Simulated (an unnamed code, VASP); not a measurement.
## Al2O3 (Corundum): VASP beside the unnamed code

Aim: how closely do two programs agree when they are given the same cell, functional and k mesh? The cell is taken from a series of runs on this material, whose earlier steps may have relaxed, scaled, displaced or heated it; both programs get it as it stands.

Main program and level: unnamed code; plane waves, with VASP 6.6.1 beside it; HSE06.

## Step 1: The starting structure

It takes space group R-3c (No. 167, trigonal). The conventional cell has a = 4.760 Å, b = 4.760 Å, c = 12.931 Å, α = 90.00°, β = 90.00°, γ = 120.00°. Al has 6 O at 1.85 to 1.97 Å nearest. Nearest to O lie 4 Al at 1.85 to 1.97 Å. Farther neighbours and most contacts between anions are not listed.

Coordinates:

```cif
data_structure
_symmetry_space_group_name_H-M 'R-3c:H'
_symmetry_Int_Tables_number 167
_cell_length_a 4.7605
_cell_length_b 4.7605
_cell_length_c 12.9306
_cell_angle_alpha 90.000
_cell_angle_beta 90.000
_cell_angle_gamma 120.000
_cell_volume 253.78
loop_
_atom_site_label
_atom_site_type_symbol
_atom_site_symmetry_multiplicity
_atom_site_Wyckoff_symbol
_atom_site_fract_x
_atom_site_fract_y
_atom_site_fract_z
_atom_site_occupancy
Al1 Al 12 c 0.33333 0.66667 0.01885 1
O1 O 18 e 0.30637 0.00000 0.25000 1
```

## Step 2: VASP: single point, HSE06

A single point takes one fixed geometry, so differences don't come from the geometry; what else differs is listed under the comparison.

Lines of VASP's logs that name or quote its potential files are left out.

The run reads the wave functions of an earlier VASP run, which isn't shown here.

INCAR reads:

```
SYSTEM = Al2O3
PREC = Accurate
ENCUT = 520
EDIFF = 1E-06
NELM = 100
ISMEAR = 0
SIGMA = 0.01
LREAL = .FALSE.
ALGO = Normal
LHFCALC = .TRUE.
AEXX = 0.25
GGA = PE
HFSCREEN = 0.208
LASPH = .TRUE.
NBANDS = 34
PRECFOCK = Fast
LORBIT = 11
LWAVE = .FALSE.
LCHARG = .FALSE.
KPAR = 8
ISIF = 2
```

POSCAR reads:

```
Al2O3
1.0
    2.3802500000      1.3742379782      4.3102073334
   -2.3802500000      1.3742379782      4.3102073334
    0.0000000000     -2.7484759565      4.3102073334
Al O
4 6
Direct
    0.3521823677      0.3521823677      0.3521823677
    0.1478176323      0.1478176323      0.1478176323
    0.6478176323      0.6478176323      0.6478176323
    0.8521823677      0.8521823677      0.8521823677
    0.5563711989      0.9436288011      0.2500000000
    0.2500000000      0.5563711989      0.9436288011
    0.9436288011      0.2500000000      0.5563711989
    0.4436288011      0.0563711989      0.7500000000
    0.7500000000      0.4436288011      0.0563711989
    0.0563711989      0.7500000000      0.4436288011
```

KPOINTS reads:

```
Automatic mesh
0
Gamma
4 4 4
0 0 0
```

PAW data sets: Al and O (PBE family, release 64).

The run is started by

```console
> mpirun -np 8 vasp_std
```

Numbers of over 12 decimals in the logs are rounded to 6 here.

Output:

```text
[banner, memory and clock lines left out]
running    8 mpi-ranks, on    1 nodes
 distrk:  each k-point on    1 cores,    8 groups
 distr:  one band on    1 cores,    1 groups

 POSCAR found type information on POSCAR AlO
 POSCAR found :  2 types and      10 ions
|                                                                             |
|           W    W    AA    RRRRR   N    N  II  N    N   GGGG   !!!           |
|           W    W   A  A   R    R  NN   N  II  NN   N  G    G  !!!           |
|           W    W  A    A  R    R  N N  N  II  N N  N  G       !!!           |
|           W WW W  AAAAAA  RRRRR   N  N N  II  N  N N  G  GGG   !            |
|           WW  WW  A    A  R   R   N   NN  II  N   NN  G    G                |
|           W    W  A    A  R    R  N    N  II  N    N   GGGG   !!!           |
|                                                                             |
|     For optimal performance we recommend to set                             |
|       NCORE = 2 up to number-of-cores-per-socket                            |
|     NCORE specifies how many cores store one orbital (NPAR=cpu/NCORE).      |
|     This setting can greatly improve the performance of VASP for DFT.       |
|     The default, NCORE=1 might be grossly inefficient on modern             |
|     multi-core architectures or massively parallel machines. Do your        |
|     Unfortunately you need to use the default for GW and RPA                |
|     calculations (for HF NCORE is supported but not extensively tested      |
|     yet).                                                                   |
|                                                                             |

 LDA part: xc-table for (Slater+PW92), standard interpolation
 found WAVECAR, reading the header
 POSCAR, INCAR and KPOINTS ok, starting setup
 FFT: planning ... GRIDC
 FFT: planning ... GRID_SOFT
 FFT: planning ... GRID
 reading WAVECAR
 the WAVECAR file was read successfully
 initial charge from wavefunction
 entering main loop
       N       E                     dE             d eps       ncg     rms          rms(c)
DAV:   1    -0.902506319389E+02   -0.90251E+02   -0.20760E+00  1104   0.791E+00    0.140E+01
DAV:   2    -0.902662157498E+02   -0.15584E-01   -0.62099E-02  1104   0.140E+00    0.103E+01
DAV:   3    -0.902626115771E+02    0.36042E-02   -0.29367E-03  1092   0.300E-01    0.659E+00
DAV:   4    -0.902615208944E+02    0.10907E-02   -0.62961E-04  1102   0.135E-01    0.395E+00
DAV:   5    -0.902611556885E+02    0.36521E-03   -0.10971E-04  1094   0.689E-02    0.234E+00
DAV:   6    -0.902610296473E+02    0.12604E-03   -0.42212E-05  1086   0.478E-02    0.136E+00
DAV:   7    -0.902609889606E+02    0.40687E-04   -0.14596E-05  1088   0.274E-02    0.788E-01
DAV:   8    -0.902609762501E+02    0.12710E-04   -0.46826E-06  1104   0.148E-02    0.455E-01
DAV:   9    -0.902609722902E+02    0.39600E-05   -0.15210E-06   774   0.857E-03    0.267E-01
DAV:  10    -0.902609713853E+02    0.90492E-06   -0.75371E-07   582   0.643E-03
   1 F= -.90260971E+02 E0= -.90260971E+02  d E =-.376225E-60
```

OUTCAR, selected parts (step 2):

```text
ion  position               nearest neighbor table
   1  0.352  0.352  0.352-   9 1.85  10 1.85   8 1.85   7 1.97   5 1.97   6 1.97   2 2.64   3 2.79
                             3 2.79   3 2.79   2 3.21   2 3.21   2 3.21
   2  0.148  0.148  0.148-  10 1.85   9 1.85   8 1.85   6 1.97   5 1.97   7 1.97   1 2.64   4 2.79
                             4 2.79   4 2.79   1 3.21   1 3.21   1 3.21
   3  0.648  0.648  0.648-   6 1.85   7 1.85   5 1.85  10 1.97   8 1.97   9 1.97   4 2.64   1 2.79
                             1 2.79   1 2.79   4 3.21   4 3.21   4 3.21
   4  0.852  0.852  0.852-   7 1.85   6 1.85   5 1.85   9 1.97   8 1.97  10 1.97   3 2.64   2 2.79
                             2 2.79   2 2.79   3 3.21   3 3.21   3 3.21
   5  0.556  0.944  0.250-   3 1.85   4 1.85   1 1.97   2 1.97
   6  0.250  0.556  0.944-   3 1.85   4 1.85   2 1.97   1 1.97
   7  0.944  0.250  0.556-   4 1.85   3 1.85   1 1.97   2 1.97
   8  0.444  0.056  0.750-   1 1.85   2 1.85   3 1.97   4 1.97
   9  0.750  0.444  0.056-   1 1.85   2 1.85   4 1.97   3 1.97
  10  0.056  0.750  0.444-   2 1.85   1 1.85   3 1.97   4 1.97

  LATTYP: Found a trigonal (rhomboedric) cell.
 ALAT       =     5.1119475095
 COS(alpha) =     0.5663869225

 Subroutine GETGRP returns: Found 12 space group operations
 (whereof  6 operations were pure point group operations)

The static configuration has the point symmetry S_6 .
 The point group associated with its full space group is D_3d.

 Found     13 irreducible k-points:

   k-points           NKPTS =     13   k-points in BZ     NKDIM =     64   number of bands    NBANDS=     34

   dimension x,y,z NGX =    40 NGY =   40 NGZ =   40
   dimension x,y,z NGXF=    80 NGYF=   80 NGZF=   80

   ENCUT  =  520.0 eV  38.22 Ry    6.18 a.u.   9.50  9.50  9.50*2*pi/ulx,y,z

   NELECT =      48.0000    total number of electrons

 k-points in reciprocal lattice and weights: Automatic mesh
   0.00000000  0.00000000  0.00000000       0.016
   0.25000000  0.00000000  0.00000000       0.094
   0.50000000  0.00000000  0.00000000       0.047
   0.25000000  0.25000000  0.00000000       0.094
   0.50000000  0.25000000  0.00000000       0.188
  -0.25000000  0.25000000  0.00000000       0.094
   0.50000000  0.50000000  0.00000000       0.047
   0.25000000  0.25000000  0.25000000       0.031
   0.50000000  0.25000000  0.25000000       0.094
  -0.25000000  0.25000000  0.25000000       0.094
   0.50000000  0.50000000  0.25000000       0.094
  -0.25000000  0.50000000  0.25000000       0.094
   0.50000000  0.50000000  0.50000000       0.016

  exchange ACFDT corr.  =         0.00000000  see jH, gK, PRB 81, 115126

 average (electrostatic) potential at core
       1 -67.5262       2 -67.5262       3 -67.5262       4 -67.5262       5 -60.8607
       6 -60.8607       7 -60.8607       8 -60.8607       9 -60.8607      10 -60.8607

 E-fermi :   5.0585

 k-point     1 :       0.0000    0.0000    0.0000
  band No.  band energies     occupation
    ...
     20       4.3152      2.00000
     21       4.3152      2.00000
     22       4.8450      2.00000
     23       4.8450      2.00000
     24       4.9446      2.00000
     25      13.0350      0.00000
     26      15.9424      0.00000
     27      17.8048      0.00000
     28      18.5816      0.00000
     29      18.5816      0.00000
    ...

 k-point     2 :       0.2500    0.0000    0.0000
  band No.  band energies     occupation
    ...
     20       3.5255      2.00000
     21       4.0502      2.00000
     22       4.4069      2.00000
     23       4.7228      2.00000
     24       4.8001      2.00000
     25      14.3398      0.00000
     26      17.0220      0.00000
     27      17.0394      0.00000
     28      17.6932      0.00000
     29      18.0182      0.00000
    ...

 k-point     3 :       0.5000    0.0000    0.0000
  band No.  band energies     occupation
    ...
     20       3.5299      2.00000
     21       3.8876      2.00000
     22       3.8876      2.00000
     23       4.5942      2.00000
     24       4.5942      2.00000
     25      16.3843      0.00000
     26      16.3843      0.00000
     27      16.6300      0.00000
     28      16.6300      0.00000
     29      18.7133      0.00000
    ...

  Total       -0.2292032     -0.2292032      0.8108314      0.0000000     -0.0000000      0.0000000
  in kB       -4.3410753     -4.3410753     15.3570301      0.0000000     -0.0000000      0.0000000
  external PRESSURE =       2.2249598 kB  Pullay stress =       0.0000000 kB

  energy-cutoff  :      520.00
  volume of cell :       84.59
      direct lattice vectors                 reciprocal lattice vectors
     2.380250000  1.374237978  4.310207333     0.210061968  0.121279334  0.077335800
    -2.380250000  1.374237978  4.310207333    -0.210061968  0.121279334  0.077335800
     0.000000000 -2.748475957  4.310207333     0.000000000 -0.242558668  0.077335800

 POSITION                                       TOTAL-FORCE (eV/Angst)
 -----------------------------------------------------------------------------------
      0.00000     -0.00000      4.55394         0.000000      0.000000     -0.026875
      0.00000     -0.00000      1.91137         0.000000     -0.000000      0.026875
      0.00000     -0.00000      8.37668         0.000000     -0.000000      0.026875
      0.00000     -0.00000     11.01925         0.000000      0.000000     -0.026875
     -0.92177      1.37424      7.54286        -0.035310     -0.000000      0.000000
     -0.72924     -1.48540      7.54286         0.017655     -0.030579      0.000000
      1.65101      0.11116      7.54286         0.017655      0.030579      0.000000
      0.92177     -1.37424      5.38776         0.035310     -0.000000      0.000000
      0.72924      1.48540      5.38776        -0.017655      0.030579      0.000000
     -1.65101     -0.11116      5.38776        -0.017655     -0.030579      0.000000
 -----------------------------------------------------------------------------------
    total drift:                                0.000000      0.000000     -0.000000

  FREE ENERGIE OF THE ION-ELECTRON SYSTEM (eV)
  ---------------------------------------------------
  free  energy   TOTEN  =       -90.2609713853 eV

  energy  without entropy=      -90.2609713853  energy(sigma->0) =      -90.26097139

 total charge
# of ion       s       p       d       tot
------------------------------------------
    1        0.349   0.412   0.000   0.762
    2        0.349   0.412   0.000   0.762
    3        0.349   0.412   0.000   0.762
    4        0.349   0.412   0.000   0.762
    5        1.553   3.673   0.000   5.226
    6        1.553   3.673   0.000   5.226
    7        1.553   3.673   0.000   5.226
    8        1.553   3.673   0.000   5.226
    9        1.553   3.673   0.000   5.226
   10        1.553   3.673   0.000   5.226
--------------------------------------------------
tot         10.715  23.688   0.000  34.403

[... 3 further parts left out ...]
```

The run ends at a pressure of 0.22 GPa, with forces up to 0.035 eV/Å.

[end of part 1 of 2]

[Lines on the potential files, build, host, timing and source positions are cut from VASP's logs without a mark.]

[Logs are printed without paths, hosts, clocks, repeated set-up lines and the standing remarks that a program may print on its own settings, such as how far it seeks lower states.]

[Hosts, paths, dates, database ids (printed as entryN), source tags and the programs' standing remarks are cut or masked in the printed files.]

[VASP runs that did not converge can be left out without a line of their own.]
